Hexagonal boron nitride consists of flat honeycomb sheets in which each boron atom has three nitrogen neighbours at about 1.44 Å. The bonds within a sheet are strong and polar, while the sheets, stacked with boron over nitrogen, hold together weakly. When boron moves one way in the plane and nitrogen the other, with all sheets in step, the crystal carries an oscillating dipole. This is the infrared-active $E_{1u}$ mode, for which three papers give nearly the same frequency.

| quantity | paper | description | value | conditions | method and sample |
| --- | --- | --- | --- | --- | --- |
| In-plane B–N stretching mode, infrared-active (E1u) (cm⁻¹) | [1], nominal | in-plane TO phonon | 1364 | – | FTIR reflection microspectroscopy |
|  | [2] | in-plane TO frequency in the Drude-Lorentz permittivity model | 1366.2 | – | adjusted to the TO dip position in FTIR transmission spectra of an h-BN flake |
|  | [3] | in-plane B-N stretching | ≈1364 | – | FTIR; pristine commercial h-BN powder |

These are not three independent votes. [1] takes its number from earlier work and confirms it by a sharp reflection line in flakes 10, 100 and 1665 nm thick. Its transfer-matrix model uses 1364 cm⁻¹ as input, so the good fit to the spectra adds no support. [2] adjusted its value to the transmission dip of a flake, at a resolution of 1 cm⁻¹; the holes it etched for its main experiment left that dip in place. The two papers share authors and a crystal supplier. [3] read an approximate peak from a powder.

The spread of 2.2 cm⁻¹ is smaller than the phonon damping used in [1] and [2], 5 and 7 cm⁻¹. [1] also notes that reflection minima can differ from true mode frequencies when neighbouring modes interfere. It says so of its mixed cavity–phonon modes, not of the bare phonon line, and judges its own dips close enough to stand for those modes; in its example they lie 3 and 10 cm⁻¹ away. The reading of the spectra may therefore account for the whole difference, though this is conjecture. The samples may also play a part: [3] suspects a little oxygen in its starting powder, and the flakes of [1] and [2] lie on different supports; [1] cites reports that combining layers of different materials can tune optical phonons. Powder shape is a poor explanation, since it should push the absorption peak above the transverse frequency, and the powder value is the lower one.

[4] is not tabled because its films are rich in carbon and their peak moves with preparation: about 1360 cm⁻¹ as grown at 800–900 °C, about 1370 after annealing. It also cites 1370 cm⁻¹ as the literature value for layered BN, which speaks against too narrow a target. For a real crystal we take 1364 to 1366 cm⁻¹, the values read from commercial h-BN, with [2] the firmest entry because it was adjusted to the paper's own spectrum, while the powder peak is marked as approximate and [1] adopts its number from earlier work. The levels are also tried against 1370 below.

Four levels of theory were run with VASP. LDA was expected to give short, stiff bonds, and PBE+D3(BJ) slightly long, soft ones with a dispersion term for the stacking. r2SCAN should improve the bonds within the sheets, and rev-vdW-DF2 treats the attraction between sheets through a nonlocal functional.

| quantity | measured range | level | computed | place |
| --- | --- | --- | --- | --- |
| In-plane B–N stretching mode, infrared-active (E1u) (cm⁻¹) | powder: ≈1364; flake: 1366.2 | LDA | 1380.1 | +16.1 / +13.9 |
|  |  | PBE+D3(BJ) | 1352.9 | −11.1 / −13.3 |
|  |  | rev-vdW-DF2 | 1342.0 | −22.0 / −24.2 |
|  |  | r2SCAN | 1361.3 | −2.7 / −4.9 |

Range: measured and cited values, without nominal or rough ones where firmer ones exist. Place: inside the range, or computed less its nearer end; for a wide or divided range, computed less its lower / upper end.

Settings of the self-consistent runs (cutoff, k mesh or basis, occupations): all levels: 600 eV, 12×12×4, gaussian 0.03 eV.

The levels differ among themselves by about 38 cm⁻¹, some seventeen times the spread of the papers, so they cannot arbitrate. Their apparent votes show why: the three levels that fall below the measurements lie nearer the powder, and LDA, which falls above, lies nearer the flake. r2SCAN comes closest to the tabled values, but against the 1370 cm⁻¹ cited in [4] it would be 8.7 too low and LDA 10.1 too high, which is hardly a distinction.

Each level was run at its own relaxed cell. The in-plane constant grows from 2.49 Å (LDA) through 2.503 (r2SCAN) and 2.506 (PBE+D3(BJ)) to 2.51 (rev-vdW-DF2), and the frequency falls in the same order. Longer, softer bonds are a plausible cause, but four functionals at four cells cannot separate geometry from the functional itself. The layer spacing shows no such order: r2SCAN, which has no added dispersion term here, gives 3.423 Å, against 3.218 to 3.287 Å for the others. The upper figure, for PBE+D3(BJ), comes from the relaxation before the phonon run, whose first step shortened c a little further, from 6.5737 to 6.5589 Å.

The first run shown is the one that misses by most. `IBRION = 6` in the second step requests finite displacements, and the frequencies stand at the end of the output.

Input:

```
=== INCAR.step1 ===
SYSTEM = BN
  PREC = Accurate
  ENCUT = 600
  EDIFF = 1E-8
  ISMEAR = 0
  SIGMA = 0.03
  LREAL = .FALSE.
  LASPH = .TRUE.
  NELM = 80
  ALGO = Normal
  ISIF = 3
  LWAVE = .FALSE.
  LCHARG = .FALSE.
  GGA = MK
  LUSE_VDW = .TRUE.
  AGGAC = 0.0
  PARAM1 = 0.1234
  PARAM2 = 0.711357
  ZAB_VDW = -1.8867
  KPAR = 2
  IBRION = 2
  NSW = 40
  EDIFFG = -0.002
=== INCAR.step2 ===
SYSTEM = BN
  PREC = Accurate
  ENCUT = 600
  EDIFF = 1E-8
  ISMEAR = 0
  SIGMA = 0.03
  LREAL = .FALSE.
  LASPH = .TRUE.
  NELM = 80
  ALGO = Normal
  ISIF = 2
  LWAVE = .FALSE.
  LCHARG = .FALSE.
  GGA = MK
  LUSE_VDW = .TRUE.
  AGGAC = 0.0
  PARAM1 = 0.1234
  PARAM2 = 0.711357
  ZAB_VDW = -1.8867
  KPAR = 2
  IBRION = 6
  NFREE = 2
  POTIM = 0.015
  NSW = 1
=== KPOINTS ===
regular mesh
0
G
  12 12 4
  0 0 0
=== POSCAR at the start ===
BN
1.0
    2.5103202386      0.0000000000      0.0000000000
   -1.2551601193      2.1740010983     -0.0000000000
    0.0000000000      0.0000000000      6.4697000889
  B               N
     2     2
Direct
     0.3333333332999970    0.6666666667000030    0.2500000000000000
     0.6666666667000030    0.3333333332999970    0.7500000000000000
     0.3333333332999970    0.6666666667000030    0.7500000000000000
     0.6666666667000030    0.3333333332999970    0.2500000000000000
=== PAW datasets ===
B N (PBE set)
[the cell comes from an earlier relaxation]
```

Run as:

```
cp INCAR.step1 INCAR
mpirun -np 2 vasp_std > vasp.out
cp CONTCAR POSCAR
cp INCAR.step2 INCAR
mpirun -np 2 vasp_std > vasp.out
```

Printed output ([...] marks what is left out):

```
--- OSZICAR ---
[last line of the first step]
   1 F= -.31916214E+02 E0= -.31916214E+02  d E =-.319162E+02
--- OUTCAR ---
 The point group associated with its full space group is D_6h.
 Subroutine INISYM returns: Found 24 space group operations
 Found     57 irreducible k-points:
[...]
   1 f  =   40.233181 THz   252.792533 2PiTHz 1342.034469 cm-1   166.390993 meV
   2 f  =   40.233181 THz   252.792533 2PiTHz 1342.034469 cm-1   166.390993 meV
   3 f  =   40.231104 THz   252.779483 2PiTHz 1341.965186 cm-1   166.382403 meV
   4 f  =   40.231104 THz   252.779483 2PiTHz 1341.965186 cm-1   166.382403 meV
   5 f  =   23.848609 THz   149.845228 2PiTHz  795.503961 cm-1    98.629876 meV
   6 f  =   21.951783 THz   137.927120 2PiTHz  732.232663 cm-1    90.785239 meV
   7 f  =    4.063822 THz    25.533746 2PiTHz  135.554506 cm-1    16.806609 meV
   8 f  =    1.587803 THz     9.976462 2PiTHz   52.963417 cm-1     6.566624 meV
   9 f  =    1.587803 THz     9.976462 2PiTHz   52.963417 cm-1     6.566624 meV
  10 f/i=    0.001426 THz     0.008961 2PiTHz    0.047574 cm-1     0.005898 meV
  11 f/i=    0.001426 THz     0.008961 2PiTHz    0.047574 cm-1     0.005898 meV
  12 f/i=    0.001768 THz     0.011110 2PiTHz    0.058980 cm-1     0.007313 meV
```

The run used 13 min of wall time (25 min of CPU time) on 2 MPI ranks of Intel Xeon Platinum 8375C at 2.90GHz (Ice Lake), shared host; peak memory 0.45 GiB.

The last three modes, all below 0.1 cm⁻¹, are rigid translations, so numerical noise of that kind is negligible. The r2SCAN run changes the functional and the cell.

The input, as changes against the previous one (- removed, + added):

```diff
-INCAR.step1: AGGAC = 0.0
-INCAR.step1: GGA = MK
+INCAR.step1: LMIXTAU = T
-INCAR.step1: LUSE_VDW = T
+INCAR.step1: METAGGA = R2SCAN
-INCAR.step1: PARAM1 = 0.1234
-INCAR.step1: PARAM2 = 0.711357
-INCAR.step1: ZAB_VDW = -1.8867
-INCAR.step2: AGGAC = 0.0
-INCAR.step2: GGA = MK
+INCAR.step2: LMIXTAU = T
-INCAR.step2: LUSE_VDW = T
+INCAR.step2: METAGGA = R2SCAN
-INCAR.step2: PARAM1 = 0.1234
-INCAR.step2: PARAM2 = 0.711357
-INCAR.step2: ZAB_VDW = -1.8867
-POSCAR: 2.51032 0.00000 0.00000
-POSCAR: -1.25516 2.17400 -0.00000
-POSCAR: 0.00000 0.00000 6.46970
+POSCAR: 2.50250 0.00000 0.00000
+POSCAR: -1.25125 2.16723 0.00000
+POSCAR: 0.00000 -0.00000 6.84593
```

Run as:

```
cp INCAR.step1 INCAR
mpirun -np 2 vasp_std > vasp.out
cp CONTCAR POSCAR
cp INCAR.step2 INCAR
mpirun -np 2 vasp_std > vasp.out
```

What it prints ([...] marks what is left out):

```
--- OSZICAR ---
[last line of the first step]
   1 F= -.38599941E+02 E0= -.38599941E+02  d E =-.385999E+02
--- OUTCAR ---
 The point group associated with its full space group is D_6h.
 Subroutine INISYM returns: Found 24 space group operations
 Found     57 irreducible k-points:
[...]
   1 f  =   40.815018 THz   256.448322 2PiTHz 1361.442460 cm-1   168.797276 meV
   2 f  =   40.815018 THz   256.448322 2PiTHz 1361.442460 cm-1   168.797276 meV
   3 f  =   40.812147 THz   256.430285 2PiTHz 1361.346703 cm-1   168.785404 meV
   4 f  =   40.812147 THz   256.430285 2PiTHz 1361.346703 cm-1   168.785404 meV
   5 f  =   24.742713 THz   155.463050 2PiTHz  825.328065 cm-1   102.327592 meV
   6 f  =   23.186843 THz   145.687234 2PiTHz  773.429843 cm-1    95.893036 meV
   7 f  =    2.913804 THz    18.307973 2PiTHz   97.194052 cm-1    12.050521 meV
   8 f  =    1.201061 THz     7.546489 2PiTHz   40.063084 cm-1     4.967187 meV
   9 f  =    1.201061 THz     7.546489 2PiTHz   40.063084 cm-1     4.967187 meV
  10 f/i=    0.001284 THz     0.008065 2PiTHz    0.042814 cm-1     0.005308 meV
  11 f/i=    0.001284 THz     0.008065 2PiTHz    0.042814 cm-1     0.005308 meV
  12 f/i=    0.001449 THz     0.009104 2PiTHz    0.048329 cm-1     0.005992 meV
```

The run used 9.1 min of wall time (18 min of CPU time) on 2 MPI ranks of Intel Xeon 6975P-C (Granite Rapids), shared host; peak memory 0.33 GiB.

Here lines 3 and 4 are the $E_{1u}$ pair. Lines 1 and 2 are its Raman partner, in which neighbouring sheets move in opposition, only 0.1 cm⁻¹ away. The motions of neighbouring sheets are thus hardly coupled. A static effect of the stacking would shift both modes alike, so this small splitting does not exclude it. As to flake thickness, [1] gives one rounded line position for three thicknesses, which speaks against a large effect.

The runs do settle the assignment. The other infrared mode, out-of-plane bending, lies between 732 and 773 cm⁻¹ at all four levels. The permittivity model in [2] has its transverse frequency at 760 cm⁻¹. [3] prints about 1746 cm⁻¹ for that bending, probably a slip. The longitudinal partner of the in-plane mode lies at 1589 cm⁻¹ in PBE+D3(BJ) and 1612 in LDA, far from any value in the table; all longitudinal values draw on separate linear-response runs with a denser 21×21×7 mesh, which r2SCAN and rev-vdW-DF2 lack. These side modes also bear on the ranking. The model in [2] sets the two longitudinal frequencies at 1610 and 825 cm⁻¹, with no word that they were adjusted to its own spectra; LDA gives 1612 and 819, PBE+D3(BJ) 1589 and 805. [1] sees dips near 819 cm⁻¹ from the out-of-plane phonon, which we read as the longitudinal one. For the transverse bending at 760 cm⁻¹, LDA (749) and r2SCAN (773) miss by similar amounts on opposite sides. On these modes LDA does better than its place in the table suggests. Phonons with plain PBE did not finish in time, so the effect of the D3 term on the frequency remains unseparated. The runs behind the table took 3.2 to 25 minutes of CPU time on unlike processors.

The largest doubt concerns the target itself. The calculations give harmonic frequencies for static nuclei, whereas the spectra come from vibrating crystals. Anharmonicity usually lowers a stretching mode, so the proper harmonic target probably lies above the measured values. That would move the target towards LDA and away from the other three, r2SCAN included; a rise of roughly 5 to 7 cm⁻¹ would already make LDA the closest level. How large the shift is in this crystal cannot be read from these papers or runs, and it may well exceed the 2.2 cm⁻¹ in dispute.

Not tabled: 3 values judged unlike the model in sample, phase or kind, or repeated from another paper; 1 for want of room.

Papers:

[1] "Microcavity phonon polaritons from the weak to the ultrastrong phonon–photon coupling regime" (2021, doi:10.1038/s41467-021-26060-x)  
[2] "Deeply subwavelength phonon-polaritonic crystal made of a van der Waals material" (2019, doi:10.1038/s41467-018-07795-6)  
[3] "Boron nitride colloidal solutions, ultralight aerogels and freestanding membranes through one-step exfoliation and functionalization" (2015, doi:10.1038/ncomms9849)  
[4] "Manipulating carbon related spin defects in boron nitride by changing the MOCVD growth temperature" (2024, arXiv:2403.15346)

2 further measured values of the paper are not compared: no like quantity was computed, the conditions lie outside the computed range, the units could not be converted, or the value follows from others.
